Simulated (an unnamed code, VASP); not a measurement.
# YHSe: VASP beside the unnamed code, part 2 of 3

One calculation is typed for both programs; each brings its own data sets. How far apart do they land? The cell is taken from a series of runs on this material, whose earlier steps may have relaxed, scaled, displaced or heated it; both programs get it as it stands.

VASP 6.6.1 and the unnamed code.

So far: Starting point; the unnamed code: zone-centre phonons, LDA.

### 3. VASP: zone-centre phonons, LDA

Level of this step: LDA; plane waves and PAW (Y_sv, H, Se) (VASP).

The same cell, functional (in two slightly different forms) and mesh now go to VASP, with its own data sets.

Lines of VASP's logs that name or quote its potential files are left out.

INCAR reads:

```
SYSTEM = YHSe
PREC = Accurate
ENCUT = 500
EDIFF = 1E-08
NELM = 120
ISMEAR = 0
SIGMA = 0.01
LREAL = .FALSE.
ALGO = Normal
GGA = PW92
NBANDS = 15
LASPH = .TRUE.
LORBIT = 11
LWAVE = .FALSE.
LCHARG = .FALSE.
ISIF = 2
IBRION = 8
LEPSILON = .TRUE.
GGA_COMPAT = .FALSE.
EFERMI = MIDGAP
KPAR = 2
```

POSCAR reads:

```
YHSe
1.0
    3.7447429023      0.0000002815      0.0000000000
   -1.8723716949      3.2430423433      0.0000000000
    0.0000000000      0.0000000000      3.7952968065
Y H Se
1 1 1
Direct
    0.0000000000      0.0000000000      0.0000000000
    0.3333333333      0.6666666667      0.0000000000
    0.6666666667      0.3333333333      0.5000000000
```

KPOINTS reads:

```
Automatic mesh
0
Gamma
9 9 8
0 0 0
```

Potentials, in the order of the species: Y_sv, H and Se (LDA family, release 64).

Command:

```bash
$ mpirun -np 2 vasp_std
```

Log:

```text
[banner, memory and clock lines left out]
running    2 mpi-ranks, on    1 nodes
 distrk:  each k-point on    1 cores,    2 groups
 distr:  one band on    1 cores,    1 groups

 POSCAR found type information on POSCAR Y H Se
 POSCAR found :  3 types and       3 ions
|                                                                             |
|               ----> ADVICE to this user running VASP <----                  |
|                                                                             |
|     You enforced a specific xc type in the INCAR file but a different       |
|     [... a line on the potential file left out ...]
|     I HOPE YOU KNOW WHAT YOU ARE DOING!                                     |
|                                                                             |

 LDA part: xc-table for (Slater(with rela. corr.)+PW92), standard interpolation
 POSCAR, INCAR and KPOINTS ok, starting setup
 FFT: planning ... GRIDC
 FFT: planning ... GRID_SOFT
 FFT: planning ... GRID
 WAVECAR not read
 entering main loop
       N       E                     dE             d eps       ncg     rms          rms(c)
DAV:   1     0.562630088271E+02    0.56263E+02   -0.87488E+03  1800   0.110E+03
DAV:   2    -0.173745985696E+02   -0.73638E+02   -0.71155E+02  2346   0.216E+02
DAV:   3    -0.203063099821E+02   -0.29317E+01   -0.29163E+01  2505   0.349E+01
DAV:   4    -0.203908835301E+02   -0.84574E-01   -0.84564E-01  2215   0.564E+00
DAV:   5    -0.203930561655E+02   -0.21726E-02   -0.21726E-02  2522   0.710E-01    0.330E+01
DAV:   6    -0.194412036242E+02    0.95185E+00   -0.12674E+00  2191   0.687E+00    0.231E+01
DAV:   7    -0.193266467826E+02    0.11456E+00   -0.11986E+00  2428   0.652E+00    0.410E+00
DAV:   8    -0.192841901494E+02    0.42457E-01   -0.32943E-01  2094   0.343E+00    0.383E-01
DAV:   9    -0.192819420798E+02    0.22481E-02   -0.15384E-02  2025   0.815E-01    0.193E-01
DAV:  10    -0.192818979562E+02    0.44124E-04   -0.86011E-04  2362   0.217E-01    0.172E-01
DAV:  11    -0.192818864294E+02    0.11527E-04   -0.62626E-05  2130   0.656E-02    0.293E-02
DAV:  12    -0.192818782639E+02    0.81655E-05   -0.37500E-05  2220   0.372E-02    0.129E-02
DAV:  13    -0.192818779151E+02    0.34879E-06   -0.18829E-06  2410   0.102E-02    0.537E-03
DAV:  14    -0.192818779111E+02    0.39777E-08   -0.46400E-07  2585   0.406E-03    0.116E-03
DAV:  15    -0.192818779066E+02    0.45238E-08   -0.25527E-08  2096   0.113E-03
   1 F= -.19281878E+02 E0= -.19281878E+02  d E =0.000000E+00
 Linear response reoptimize wavefunctions to high precision
DAV:   1    -0.192818779057E+02    0.85993E-09   -0.52854E-09  2304   0.524E-04
DAV:   2    -0.192818779057E+02   -0.22965E-10   -0.27160E-10   977   0.124E-04
 Linear response G [H, r] |phi>, progress :
  Direction:   1
       N       E                     dE             d eps       ncg     rms
 LRF_COMMUTATOR internal error: the vector H(1)-e(1) S(1) |phi(0)> is not orthog
 onal to |phi(0)> (-1.122445678952890E-004,-3.131175874138137E-014)
 LRF_COMMUTATOR internal error: the vector H(1)-e(1) S(1) |phi(0)> is not orthog
 onal to |phi(0)> (1.186809705014669E-004,8.211833990579009E-014)
 LRF_COMMUTATOR internal error: the vector H(1)-e(1) S(1) |phi(0)> is not orthog
 onal to |phi(0)> (1.056775177256664E-004,-8.854028621385623E-015)
RMM:   1    -0.614322938026E+02   -0.61432E+02    0.15894E+03  2801   0.211E+02
 LRF_COMMUTATOR internal error: the vector H(1)-e(1) S(1) |phi(0)> is not orthog
 onal to |phi(0)> (-1.122445678952890E-004,-3.131175874138137E-014)
 LRF_COMMUTATOR internal error: the vector H(1)-e(1) S(1) |phi(0)> is not orthog
 onal to |phi(0)> (1.186809705014669E-004,8.211833990579009E-014)
 LRF_COMMUTATOR internal error: the vector H(1)-e(1) S(1) |phi(0)> is not orthog
 onal to |phi(0)> (1.056775177256664E-004,-8.854028621385623E-015)
RMM:   2    -0.601243773425E+02    0.13079E+01   -0.33467E+01  3330   0.348E+01
 LRF_COMMUTATOR internal error: the vector H(1)-e(1) S(1) |phi(0)> is not orthog
 onal to |phi(0)> (-1.122445678952890E-004,-3.131175874138137E-014)
 LRF_COMMUTATOR internal error: the vector H(1)-e(1) S(1) |phi(0)> is not orthog
 onal to |phi(0)> (1.186809705014669E-004,8.211833990579009E-014)
 LRF_COMMUTATOR internal error: the vector H(1)-e(1) S(1) |phi(0)> is not orthog
 onal to |phi(0)> (1.056775177256664E-004,-8.854028621385623E-015)
RMM:   3    -0.610972402249E+02   -0.97286E+00   -0.51967E+00  4018   0.109E+01
RMM:   4    -0.612966048118E+02   -0.19936E+00   -0.10977E+00  4233   0.435E+00
RMM:   5    -0.613354389778E+02   -0.38834E-01   -0.21921E-01  4228   0.193E+00
RMM:   6    -0.613427025639E+02   -0.72636E-02   -0.48512E-02  4286   0.913E-01
RMM:   7    -0.613445745163E+02   -0.18720E-02   -0.19169E-02  4282   0.426E-01
RMM:   8    -0.613450691351E+02   -0.49462E-03   -0.55638E-03  4236   0.212E-01
[...]
RMM:   7    -0.266826285586E+00    0.29995E-04   -0.19376E-05 14810   0.180E-02    0.541E-03
RMM:   8    -0.266802596563E+00    0.23689E-04   -0.73042E-06 14799   0.870E-03    0.511E-04
RMM:   9    -0.266800542692E+00    0.20539E-05   -0.66851E-06 15361   0.469E-03    0.394E-04
RMM:  10    -0.266799617912E+00    0.92478E-06   -0.75494E-06 15223   0.269E-03    0.404E-04
RMM:  11    -0.266804800729E+00   -0.51828E-05   -0.45178E-06 14997   0.192E-03    0.634E-04
[...]
RMM:  12    -0.281993535237E+00   -0.12735E-05   -0.13711E-05  5723   0.113E-03    0.627E-04
RMM:  13    -0.281993660129E+00   -0.12489E-06   -0.12155E-05  5834   0.856E-04    0.683E-04
RMM:  14    -0.281992769043E+00    0.89109E-06   -0.10581E-05  5318   0.708E-04    0.836E-04
RMM:  15    -0.281993771001E+00   -0.10020E-05   -0.95114E-06  5235   0.598E-04    0.769E-04
RMM:  16    -0.281993865796E+00   -0.94796E-07   -0.84279E-06  5997   0.489E-04    0.786E-04
 first order change of Fermi-energy  -0.26734E-03
 force on displaced ion       1 direction 3 :   0.000   0.000  -7.995
 Born effective charge ion    1 direction 3 :  -0.000   0.000   3.042
 Linear response progress:
  Degree of freedom:   3/  6
       N       E                     dE             d eps       ncg     rms          rms(c)
RMM:   1    -0.166293289197E-01   -0.16629E-01   -0.53839E-03 14227   0.635E-01
RMM:   2    -0.165638736320E-01    0.65455E-04   -0.71825E-04 12076   0.117E-01    0.343E-01
RMM:   3    -0.168754009813E-01   -0.31153E-03   -0.23770E-04 11437   0.718E-02    0.181E-01
RMM:   4    -0.175833743115E-01   -0.70797E-03   -0.15854E-04 11161   0.645E-02    0.896E-03
RMM:   5    -0.176599681725E-01   -0.76594E-04   -0.93134E-06 12337   0.144E-02    0.355E-03
RMM:   6    -0.176586917310E-01    0.12764E-05   -0.12760E-06 12958   0.403E-03    0.147E-03
RMM:   7    -0.176638513287E-01   -0.51596E-05   -0.42468E-07 13206   0.151E-03    0.526E-04
RMM:   8    -0.176634780217E-01    0.37331E-06   -0.43806E-07 13872   0.571E-04    0.135E-04
RMM:   9    -0.176638147437E-01   -0.33672E-06   -0.13759E-07 13911   0.205E-04    0.619E-05
RMM:  10    -0.176636867925E-01    0.12795E-06   -0.11467E-07 14108   0.887E-05    0.136E-05
RMM:  11    -0.176636973228E-01   -0.10530E-07   -0.28594E-08 13983   0.369E-05    0.364E-06
RMM:  12    -0.176636969442E-01    0.37859E-09   -0.18241E-08 13919   0.169E-05    0.185E-06
 first order change of Fermi-energy  -0.86724E-05
 force on displaced ion       2 direction 1 :  -4.989   0.000   0.000
 Born effective charge ion    2 direction 1 :  -1.343  -0.000   0.000
 Linear response progress:
  Degree of freedom:   4/  6
       N       E                     dE             d eps       ncg     rms          rms(c)
RMM:   1    -0.167139443487E-01   -0.16714E-01   -0.15108E-02  5049   0.507E-01
RMM:   2    -0.156817322214E-01    0.10322E-02   -0.37972E-04  4407   0.102E-01    0.102E-01
RMM:   3    -0.159844460801E-01   -0.30271E-03   -0.89893E-05  4283   0.393E-02    0.537E-02
RMM:   4    -0.165541203544E-01   -0.56967E-03   -0.80105E-05  4175   0.362E-02    0.914E-03
RMM:   5    -0.166264874877E-01   -0.72367E-04   -0.34331E-06  4583   0.947E-03    0.244E-03
RMM:   6    -0.166268825564E-01   -0.39507E-06   -0.47464E-07  4909   0.240E-03    0.714E-04
RMM:   7    -0.166292811211E-01   -0.23986E-05   -0.21294E-08  5009   0.106E-03    0.140E-04
RMM:   8    -0.166290061357E-01    0.27499E-06   -0.74720E-08  5074   0.372E-04    0.577E-05
RMM:   9    -0.166291601229E-01   -0.15399E-06   -0.19168E-08  5149   0.153E-04    0.179E-05
RMM:  10    -0.166291779506E-01   -0.17828E-07   -0.50267E-09  5221   0.749E-05    0.180E-05
RMM:  11    -0.166291897402E-01   -0.11790E-07    0.54478E-09  5086   0.374E-05    0.346E-06
RMM:  12    -0.166291874013E-01    0.23389E-08    0.11754E-09  5277   0.183E-05    0.182E-06
 first order change of Fermi-energy   0.33888E-04
 force on displaced ion       2 direction 3 :  -0.000   0.000  -1.824
 Born effective charge ion    2 direction 3 :   0.000  -0.000  -0.583
 Linear response progress:
  Degree of freedom:   5/  6
       N       E                     dE             d eps       ncg     rms          rms(c)
RMM:   1    -0.891556092656E-01   -0.89156E-01   -0.80895E-03 14835   0.133E+00
RMM:   2    -0.820900812435E-01    0.70655E-02   -0.35409E-03 11855   0.323E-01    0.234E-01
RMM:   3    -0.824403466048E-01   -0.35027E-03   -0.33496E-04 12276   0.836E-02    0.141E-01
RMM:   4    -0.829231812298E-01   -0.48283E-03   -0.11284E-04 12232   0.494E-02    0.892E-03
RMM:   5    -0.828737217327E-01    0.49459E-04   -0.15538E-05 12479   0.167E-02    0.721E-03
RMM:   6    -0.828793154597E-01   -0.55937E-05   -0.26249E-06 13596   0.622E-03    0.275E-03
RMM:   7    -0.828792471222E-01    0.68338E-07    0.11667E-06 13517   0.231E-03    0.850E-04
RMM:   8    -0.828799188140E-01   -0.67169E-06    0.13861E-07 13958   0.104E-03    0.150E-04
RMM:   9    -0.828797320373E-01    0.18678E-06    0.32946E-06 14084   0.428E-04    0.411E-05
RMM:  10    -0.828798348831E-01   -0.10285E-06    0.36995E-07 14296   0.204E-04    0.156E-05
RMM:  11    -0.828797368201E-01    0.98063E-07    0.66791E-07 14138   0.919E-05    0.600E-06
RMM:  12    -0.828796958558E-01    0.40964E-07   -0.44584E-08 14239   0.458E-05    0.316E-06
RMM:  13    -0.828796946618E-01    0.11940E-08    0.21018E-08 14154   0.230E-05    0.133E-06
 first order change of Fermi-energy  -0.40294E-04
 force on displaced ion       3 direction 1 :  -6.472   0.000   0.000
 Born effective charge ion    3 direction 1 :  -1.672  -0.000   0.000
 Linear response progress:
  Degree of freedom:   6/  6
       N       E                     dE             d eps       ncg     rms          rms(c)
RMM:   1    -0.932586051227E-01   -0.93259E-01    0.10688E-02  5753   0.140E+00
RMM:   2    -0.873802810304E-01    0.58783E-02   -0.32972E-03  4447   0.313E-01    0.391E-01
RMM:   3    -0.877820755265E-01   -0.40179E-03   -0.53440E-04  4489   0.104E-01    0.217E-01
RMM:   4    -0.883256835785E-01   -0.54361E-03   -0.20717E-04  4656   0.618E-02    0.194E-02
RMM:   5    -0.882975130087E-01    0.28171E-04   -0.21515E-05  4688   0.216E-02    0.808E-03
RMM:   6    -0.883044437758E-01   -0.69308E-05   -0.35301E-06  5012   0.724E-03    0.326E-03
RMM:   7    -0.882981443778E-01    0.62994E-05   -0.46279E-07  5041   0.311E-03    0.127E-03
RMM:   8    -0.882996749178E-01   -0.15305E-05    0.19670E-07  5178   0.129E-03    0.300E-04
RMM:   9    -0.883000327175E-01   -0.35780E-06    0.77016E-07  5267   0.546E-04    0.749E-05
RMM:  10    -0.883001858699E-01   -0.15315E-06   -0.20845E-07  5278   0.254E-04    0.297E-05
RMM:  12    -0.882999942893E-01    0.13323E-07   -0.92119E-08  5338   0.592E-05    0.667E-06
RMM:  13    -0.882999870188E-01    0.72705E-08   -0.16312E-09  5303   0.311E-05    0.238E-06
 first order change of Fermi-energy   0.26689E-03
 force on displaced ion       3 direction 3 :  -0.000  -0.000  -8.438
 Born effective charge ion    3 direction 3 :   0.000   0.000  -2.460
 Born effective charges drift removed
 Linear response finished
```

[end of part 2 of 3]

[Lines on the potential files, build, host, timing and source positions are cut from VASP's logs without a mark.]

[Logs are printed without paths, hosts, clocks, repeated set-up lines and the standing remarks that a program may print on its own settings, such as how far it seeks lower states.]

[Hosts, paths, dates, database ids (printed as entryN), source tags and the programs' standing remarks are cut or masked in the printed files.]

[VASP runs that did not converge can be left out without a line of their own.]
